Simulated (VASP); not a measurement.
# AgIr with SCAN + D3: from relaxation to properties, part 3 of 4

Wanted: the relaxed cell of AgIr and its properties. The cell is invented: it takes the structure of a Materials Project entry for AgPt (space group 166 there), with some of its atoms replaced by other elements, volume scaled by an estimate. It may not be a known or stable phase.

VASP 6.6.1, plane waves and PAW; the level of theory is named at each step.

So far. Step 3 (Second relaxation): It ends with forces that vanish by symmetry and a pressure of 0.01 GPa. Step 4 (Single point with fields (SCAN + D3)): In this run the pressure is 0.11 GPa, small enough to go on. The relaxed cell has a = 2.702, c = 14.164 Å (conventional setting).

**5. Band structure (SCAN + D3)**

Level of this step: SCAN with D3; plane waves and PAW (Ir, Ag); invented cell (VASP).

The mesh alone shows little of the dispersion and can miss band extrema, so KPOINTS_OPT adds a path through the symmetry points after the self-consistent cycle.

Input file INCAR:

```
SYSTEM = AgIr
PREC = Accurate
ENCUT = 400
EDIFF = 1E-06
NELM = 100
ISMEAR = 1
SIGMA = 0.2
LREAL = .FALSE.
ALGO = Normal
METAGGA = SCAN
IVDW = 11
LASPH = .TRUE.
LORBIT = 11
LWAVE = .FALSE.
LCHARG = .FALSE.
```

Input file POSCAR:

```
AgIr
1.0
    1.3511630755      0.7800941811      4.7212362963
   -1.3511630755      0.7800941811      4.7212362963
    0.0000000000     -1.5601893540      4.7212362980
Ir Ag
1 1
Direct
    0.5000000000      0.5000000000      0.5000000000
    0.0000000000      0.0000000000      0.0000000000
```

Input file KPOINTS:

```
Automatic mesh
0
Gamma
10 10 10
0 0 0
```

Input file KPOINTS_OPT:

```
Line mode
16
Line-mode
Reciprocal
  0.00000000   0.00000000   0.00000000 GAMMA
  0.50000000   0.00000000   0.00000000 L

  0.50000000   0.00000000   0.00000000 L
  0.50000000   0.18486752  -0.18486752 B1

  0.81513248   0.50000000   0.18486752 B
  0.50000000   0.50000000   0.50000000 Z

  0.50000000   0.50000000   0.50000000 Z
  0.00000000   0.00000000   0.00000000 GAMMA

  0.00000000   0.00000000   0.00000000 GAMMA
  0.34243376   0.00000000  -0.34243376 X

  0.65756624   0.34243376   0.00000000 Q
  0.50000000   0.50000000   0.00000000 F

  0.50000000   0.50000000   0.00000000 F
  0.65756624   0.65756624   0.18486752 P1

  0.65756624   0.65756624   0.18486752 P1
  0.50000000   0.50000000   0.50000000 Z

  0.50000000   0.00000000   0.00000000 L
  0.81513248   0.34243376   0.34243376 P
```

The projector-augmented-wave data sets are Ir and Ag (PBE family, release 64).

Launch:

```console
mpirun -np 1 vasp_std
```

The program printed:

```text
[... set-up lines as in an earlier step ...]
 entering main loop
       N       E                     dE             d eps       ncg     rms          rms(c)
[... 16 cycles as in an earlier step ...]
   1 F= -.10217683E+03 E0= -.10217452E+03  d E =-.693478E-02
 Start KPOINTS_OPT (optional k-point list driver)
k-point batch [1-116\144]
       N       E                     dE             ncg
DAV:   1     0.277741364662E+05   -0.38755E+05     3272
DAV:   2     0.122186086348E+05   -0.15556E+05     3272
DAV:   3     0.118678309355E+05   -0.35078E+03     4100
DAV:   4     0.118645584606E+05   -0.32725E+01     3642
DAV:   5     0.118644796493E+05   -0.78811E-01     4198
DAV:   6     0.118644761978E+05   -0.34514E-02     4320
DAV:   7     0.118644761137E+05   -0.84118E-04     3818
DAV:   8     0.118644761097E+05   -0.40758E-05     2704
DAV:   9     0.118644761090E+05   -0.66898E-06     2296
k-point batch [117-144\144]
       N       E                     dE             ncg
DAV:   1     0.577191058563E+05   -0.10469E+05      800
DAV:   2     0.540027989176E+05   -0.37163E+04      802
DAV:   3     0.539295079731E+05   -0.73291E+02      982
DAV:   4     0.539287841357E+05   -0.72384E+00      878
DAV:   5     0.539287671724E+05   -0.16963E-01      970
DAV:   6     0.539287664269E+05   -0.74550E-03     1044
DAV:   7     0.539287664159E+05   -0.11052E-04      892
DAV:   8     0.539287664155E+05   -0.35921E-06      554
```

Wall time 4.3 min (1 MPI rank of Intel Xeon Platinum 8375C at 2.90GHz (Ice Lake), shared host); peak memory 0.23 GiB.

From OUTCAR (step 5):

```text
   NELECT =      20.0000    total number of electrons

 E-fermi :   9.1501

 Edisp (eV)   -0.39347

[... 20 parts as in an earlier step ...]

[... 2 further parts left out ...]
```

Spin-orbit coupling is off here; with elements this heavy it splits and shifts levels by tenths of an eV or more.

The electronic bands at the labelled points (eV, zero at the Fermi level; # counts the bands kept):

```tsv
point	#7	#8	#9	#10	#11	#12
Γ	-3.94	-2.34	-2.34	-0.81	0.50	0.50
0.47 of the way	-3.89	-3.10	-2.67	-0.78	-0.07	3.60
L	-2.73	-2.58	-0.83	1.89	2.22	4.47
0.47 of the way	-3.25	-1.39	-1.32	-0.60	4.46	4.81
B1	-2.86	-2.35	-1.74	-0.18	5.52	5.59
jump to B	-2.86	-2.35	-1.74	-0.18	5.52	5.59
0.47 of the way	-3.59	-2.98	-1.44	-0.10	0.43	0.52
Z	-3.55	-3.55	-2.71	-2.71	0.19	0.19
0.53 of the way	-3.79	-2.48	-2.48	-2.34	0.36	0.36
Γ	-3.94	-2.34	-2.34	-0.81	0.50	0.50
0.53 of the way	-3.26	-3.05	-2.94	-0.53	1.04	5.77
X	-2.80	-2.34	-1.78	-0.26	5.43	5.66
jump to Q	-2.80	-2.34	-1.78	-0.26	5.43	5.66
0.47 of the way	-1.78	-1.52	-1.12	0.12	2.95	5.42
F	-1.73	-0.06	-0.05	0.26	2.05	2.23
0.47 of the way	-1.95	-0.30	-0.10	0.56	2.07	2.21
P1	-2.50	-0.86	-0.25	1.06	2.17	2.22
0.47 of the way	-3.90	-3.21	-1.49	-0.67	-0.04	0.28
Z	-3.55	-3.55	-2.71	-2.71	0.19	0.19
jump to L	-2.73	-2.58	-0.83	1.89	2.22	4.47
0.47 of the way	-2.59	-2.23	-0.65	1.72	2.21	3.80
P	-2.50	-0.86	-0.25	1.06	2.17	2.22
```

Of the projections kept (Ir, Ag), the largest for each band there; the rest of the weight can lie on other orbitals:

```tsv
point	#7	#8	#9	#10	#11	#12
Γ	Ag 0.77	Ir 0.80	Ir 0.80	Ir 0.53	Ir 0.94	Ir 0.94
L	Ir 0.83	Ag 1.00	Ir 0.99	Ir 0.51	Ir 1.00	Ir 0.62
B1	Ir 0.71	Ir 0.80	Ag 0.53	Ir 0.76	Ag 0.76	Ir 0.74
B	Ir 0.71	Ir 0.80	Ag 0.53	Ir 0.76	Ag 0.76	Ir 0.74
Z	Ag 1.00	Ag 1.00	Ir 1.00	Ir 1.00	Ir 1.00	Ir 1.00
Γ	Ag 0.77	Ir 0.80	Ir 0.80	Ir 0.53	Ir 0.94	Ir 0.94
```

There is no gap at this level.

**6. Density of states (SCAN + D3)**

Here the states are counted by energy and projected on the atoms. The mesh is finer than in the run before.

Changes to INCAR since step 5:

```diff
@@ -5,3 +5,3 @@
 NELM = 100
-ISMEAR = 1
+ISMEAR = -5
 SIGMA = 0.2
@@ -15 +15,2 @@
 LCHARG = .FALSE.
+NEDOS = 2001
```

POSCAR is that of step 5.

Input file KPOINTS:

```
Automatic mesh
0
Gamma
14 14 14
0 0 0
```

Launch:

```console
mpirun -np 1 vasp_std
```

The program printed:

```text
[... set-up lines as in an earlier step ...]
 entering main loop
       N       E                     dE             d eps       ncg     rms          rms(c)
DAV:   1     0.293411688314E+02    0.29341E+02   -0.88260E+03  8336   0.117E+03
DAV:   2    -0.103317764115E+03   -0.13266E+03   -0.12561E+03  8142   0.322E+02
DAV:   3    -0.106115109641E+03   -0.27973E+01   -0.27634E+01 10554   0.525E+01
DAV:   4    -0.106136516772E+03   -0.21407E-01   -0.21395E-01  9002   0.445E+00
DAV:   5    -0.106136971372E+03   -0.45460E-03   -0.45465E-03 10680   0.647E-01    0.151E+01
DAV:   6    -0.102919998060E+03    0.32170E+01   -0.20532E+01  9918   0.929E+01    0.152E+01
DAV:   7    -0.101926209244E+03    0.99379E+00   -0.22199E+00  9792   0.253E+01    0.729E+00
DAV:   8    -0.101835096405E+03    0.91113E-01   -0.70958E-01 11020   0.142E+01    0.214E+00
DAV:   9    -0.101849901875E+03   -0.14805E-01   -0.12561E-01  8580   0.305E+00    0.612E-01
DAV:  10    -0.101839605014E+03    0.10297E-01   -0.24922E-02 10582   0.323E+00    0.283E-01
DAV:  11    -0.101838469008E+03    0.11360E-02   -0.42387E-03 10062   0.690E-01    0.151E-01
DAV:  12    -0.101838376929E+03    0.92079E-04   -0.39183E-04  9460   0.194E-01    0.628E-02
DAV:  13    -0.101838309980E+03    0.66949E-04   -0.41766E-05 11198   0.768E-02    0.173E-02
DAV:  14    -0.101838310221E+03   -0.24122E-06   -0.87907E-06  9930   0.509E-02
   1 F= -.10223178E+03 E0= -.10223178E+03  d E =0.000000E+00
 -----------------------------------------------------------------------------
|                                                                             |
|           W    W    AA    RRRRR   N    N  II  N    N   GGGG   !!!           |
|           W    W   A  A   R    R  NN   N  II  NN   N  G    G  !!!           |
|           W    W  A    A  R    R  N N  N  II  N N  N  G       !!!           |
|           W WW W  AAAAAA  RRRRR   N  N N  II  N  N N  G  GGG   !            |
|           WW  WW  A    A  R   R   N   NN  II  N   NN  G    G                |
|           W    W  A    A  R    R  N    N  II  N    N   GGGG   !!!           |
|                                                                             |
|     Tetrahedron method does not include variations of the Fermi             |
|     occupations, so forces and stress will be inaccurate. We suggest        |
|     using a different smearing scheme ISMEAR = 1 or 2 for metals in         |
|     relaxations.                                                            |
|                                                                             |
 -----------------------------------------------------------------------------
```

Elapsed: 5.3 min, on 1 MPI rank; peak memory 0.27 GiB.

Parts of OUTCAR (step 6):

```text
   k-points           NKPTS =    288   k-points in BZ     NKDIM =    288   number of bands    NBANDS=     14

   NELECT =      20.0000    total number of electrons

 E-fermi :   9.1944

 k-point     1 :       0.0000    0.0000    0.0000
  band No.  band energies     occupation
    ...
      6       5.2306      2.00000
      7       5.2306      2.00000
      8       6.7909      2.00000
      9       6.7909      2.00000
     10       8.3532      2.00000
     11       9.6511      0.00000
     12       9.6511      0.00000
     13      14.5237      0.00000
     14      25.1847      0.00000

 Edisp (eV)   -0.39347

  Total      -0.14484    -0.14484     0.22322     0.00000    -0.00000     0.00000
  in kB      -7.77202    -7.77203    11.97810     0.00000    -0.00000     0.00000
  external pressure =       -1.19 kB  Pullay stress =        0.00 kB

 POSITION                                       TOTAL-FORCE (eV/Angst)
 -----------------------------------------------------------------------------------
      0.00000     -0.00000      7.08185         0.000000      0.000000      0.000000
      0.00000      0.00000      0.00000        -0.000000     -0.000000     -0.000000
 -----------------------------------------------------------------------------------
    total drift:                               -0.000000     -0.000000     -0.000000

  FREE ENERGIE OF THE ION-ELECTRON SYSTEM (eV)
  ---------------------------------------------------
  free  energy   TOTEN  =      -102.2317838335 eV

  energy  without entropy=     -102.2317838335  energy(sigma->0) =     -102.23178383

[... 6 parts as in an earlier step ...]

[... 10 further parts left out ...]
```

With tetrahedra the forces and stress of a metal are not exact derivatives of the energy.

This step gave:

```yaml
scf_cycles: 14
irreducible_k_points: 288
free_energy_toten: -102.2318 eV
fermi_energy: 9.194 eV
pressure: -0.1189 GPa
dos_at_the_fermi_level: 2.352 states/eV/cell
```

The density of states has structure finer than the step of the table below, so its rows give means over 0.5 eV, whole bins alone (the curve runs from -12.0 to 7.9 eV). Peaks (eV: height): total -6.03: 4.30, -5.27: 4.22, -4.76: 4.58, -4.32: 5.97, -4.11: 4.99, -3.80: 3.46, -3.26: 3.45; Ir d -4.32: 1.33, -4.11: 1.29, -3.26: 1.63, -2.95: 1.33, -1.71: 1.49, -0.50: 2.32, 0.13: 1.91; Ag d -6.03: 2.69, -5.27: 2.55, -4.76: 2.78, -4.32: 3.91, -3.80: 2.36, -3.26: 1.32.

States under -12.0 eV and over 7.9 eV are left out. The density of states by energy, zero at the Fermi level; means over each step; values in states/eV/cell:

```tsv
energy (eV)	total	Ir d	Ag d
-10.5	0	0	0
-10.0	0.0366	0.00112	4.0e-4
-9.5	0.116	0.00437	0.00151
-9.0	0.188	0.0101	0.00346
-8.5	0.220	0.0121	0.00787
-8.0	0.267	0.0176	0.0182
-7.5	0.575	0.0912	0.124
-7.0	2.09	0.330	1.01
-6.5	3.31	0.631	1.90
-6.0	3.26	0.701	1.95
-5.5	2.52	0.473	1.60
-5.0	3.69	0.812	2.28
-4.5	4.29	1.04	2.65
-4.0	3.42	0.775	2.23
-3.5	2.45	0.969	1.13
-3.0	2.63	1.15	1.05
-2.5	1.91	0.908	0.666
-2.0	2.23	1.21	0.637
-1.5	1.93	1.19	0.419
-1.0	1.56	1.07	0.248
-0.5	2.20	1.63	0.303
0.0	2.13	1.67	0.237
0.5	0.913	0.662	0.0796
1.0	0.653	0.419	0.0565
1.5	0.635	0.397	0.0488
2.0	0.723	0.430	0.0519
2.5	0.671	0.356	0.0531
3.0	0.576	0.249	0.0523
3.5	0.528	0.200	0.0509
4.0	0.514	0.172	0.0507
4.5	0.471	0.136	0.0454
5.0	0.409	0.108	0.0381
5.5	0.468	0.111	0.0493
6.0	0.486	0.0959	0.0530
6.5	0.348	0.0600	0.0384
7.0	0.747	0.144	0.0817
7.5	0.658	0.109	0.0711
```

The finer mesh and the other smearing move the Fermi level by +0.04 eV from the 10×10×10 run, a small shift, which tests the Fermi level alone. Of the states within 0.3 eV of the Fermi level, the largest shares in the PAW spheres are Ir d 78 % and Ag d 11 %. The rest lies in smaller channels or between the spheres.

**7. Electric field gradients (SCAN + D3)**

Field gradients probe how far the charge around each nucleus departs from cubic symmetry; LASPH keeps the non-spherical terms inside the spheres.

Changes to INCAR since step 6:

```diff
@@ -3,5 +3,5 @@
 ENCUT = 400
-EDIFF = 1E-06
+EDIFF = 1E-07
 NELM = 100
-ISMEAR = -5
+ISMEAR = 1
 SIGMA = 0.2
@@ -15,2 +15,2 @@
 LCHARG = .FALSE.
-NEDOS = 2001
+LEFG = .TRUE.
```

POSCAR is that of step 6.

Input file KPOINTS:

```
Automatic mesh
0
Gamma
10 10 10
0 0 0
```

Launch:

```console
mpirun -np 1 vasp_std
```

The program printed:

```text
[... set-up lines as in an earlier step ...]
 entering main loop
       N       E                     dE             d eps       ncg     rms          rms(c)
[... 14 cycles as in an earlier step ...]
DAV:  15    -0.101783354742E+03   -0.32374E-05   -0.25126E-06  3918   0.298E-02    0.253E-03
DAV:  16    -0.101783354410E+03    0.33131E-06   -0.67065E-07  3908   0.121E-02    0.113E-03
DAV:  17    -0.101783356052E+03   -0.16415E-05   -0.61593E-08  1930   0.315E-03    0.494E-04
DAV:  18    -0.101783356149E+03   -0.96817E-07   -0.11958E-08  1834   0.146E-03
ion   1
     0.0000000     0.0000000    -0.0000084     6.3368102    -0.0000000    -0.0000211
     0.0000671     0.0000000    -0.0000084     6.3368102    -0.0000000    -0.0000211
     0.0000924     0.0000000    -0.0000084     6.3368101    -0.0000000    -0.0000211
     0.0001272     0.0000000    -0.0000084     6.3368100    -0.0000000    -0.0000211
     0.0001752     0.0000000    -0.0000084     6.3368097    -0.0000000    -0.0000211

     0.0000000     0.0000000    -0.0002578  -170.6494682    -0.0000000    -0.0007604
     0.0000671     0.0000000    -0.0002577  -170.2064445    -0.0000000    -0.0007601
     0.0000924     0.0000000    -0.0002577  -169.9935923    -0.0000000    -0.0007599
     0.0001272     0.0000000    -0.0002576  -169.6681142    -0.0000000    -0.0007597
     0.0001752     0.0000000    -0.0002576  -169.1725265    -0.0000000    -0.0007593

ion   2
     0.0000000    -0.0000000    -0.0000175    -1.8560288    -0.0000000    -0.0000462
     0.0000553    -0.0000000    -0.0000175    -1.8560288    -0.0000000    -0.0000462
     0.0000762    -0.0000000    -0.0000175    -1.8560287    -0.0000000    -0.0000462
     0.0001049    -0.0000000    -0.0000175    -1.8560287    -0.0000000    -0.0000462
     0.0001445    -0.0000000    -0.0000175    -1.8560287    -0.0000000    -0.0000462

     0.0000000    -0.0000000    -0.0002388    16.6662581    -0.0000000    -0.0006192
     0.0000553    -0.0000000    -0.0002388    16.6577532    -0.0000000    -0.0006192
     0.0000762    -0.0000000    -0.0002388    16.6528486    -0.0000000    -0.0006192
     0.0001049    -0.0000000    -0.0002388    16.6448110    -0.0000000    -0.0006192
     0.0001445    -0.0000000    -0.0002388    16.6316920    -0.0000000    -0.0006192

   1 F= -.10217683E+03 E0= -.10217452E+03  d E =-.693489E-02
```

Wall time 2.8 min (1 MPI rank); peak memory 0.22 GiB.

From OUTCAR (step 7):

```text
   NELECT =      20.0000    total number of electrons

 E-fermi :   9.1499

 k-point     1 :       0.0000    0.0000    0.0000
  band No.  band energies     occupation
    ...
      6       5.2140      2.00000
      7       5.2140      2.00000
      8       6.8090      2.00000
      9       6.8090      2.00000
     10       8.3447      2.00000
     11       9.6472     -0.00246
     12       9.6472     -0.00246
     13      14.4994      0.00000
     14      25.2021      0.00000

 Edisp (eV)   -0.39347

  Total       0.01259     0.01259     0.03668     0.00000    -0.00000     0.00000
  in kB       0.67584     0.67584     1.96821     0.00000    -0.00000     0.00000
  external pressure =        1.11 kB  Pullay stress =        0.00 kB

  FREE ENERGIE OF THE ION-ELECTRON SYSTEM (eV)
  ---------------------------------------------------
  free  energy   TOTEN  =      -102.1768297607 eV

  energy  without entropy=     -102.1698948659  energy(sigma->0) =     -102.17451813

 Electric field gradients after diagonalization (V/A^2)
 (convention: |V_zz| > |V_xx| > |V_yy|)
----------------------------------------------------------------------
 ion       V_xx      V_yy      V_zz     asymmetry (V_yy - V_xx)/ V_zz
----------------------------------------------------------------------
   1    -107.874  -107.872   215.746       0.000
   2      11.247    11.246   -22.493       0.000
----------------------------------------------------------------------

[... 10 parts as in an earlier step ...]

[... 8 further parts left out ...]
```

Numbers from this step:

```yaml
scf_cycles: 18
irreducible_k_points: 116
free_energy_toten: -102.1768 eV
fermi_energy: 9.150 eV
pressure: 0.1107 GPa
```

Electric field gradients, by row:

```tsv
atom	Vxx (V/Å²)	Vyy (V/Å²)	Vzz (V/Å²)	asymmetry
Ir1	-107.9	-107.9	215.7	0
Ag2	11.25	11.25	-22.49	0
```

The largest gradient, 215.75 V/Å², sits on Ir1; times the quadrupole moment of a nucleus that has one, it gives the coupling that NMR and NQR see.

(Part 3 of 4 ends here.)

[Lines on the potential files, build, host, timing and source positions are cut from VASP's logs without a mark.]

[Logs are printed without paths, hosts, clocks, repeated set-up lines and the standing remarks that a program may print on its own settings, such as how far it seeks lower states.]

[Hosts, paths, dates, database ids (printed as entryN), source tags and the programs' standing remarks are cut or masked in the printed files.]

[A measured line is paired with the nearest computed mode of its activity, which favours agreement.]

[In band tables of VASP the shares of atoms and orbitals are scaled to a sum of 1 inside the atoms' spheres.]
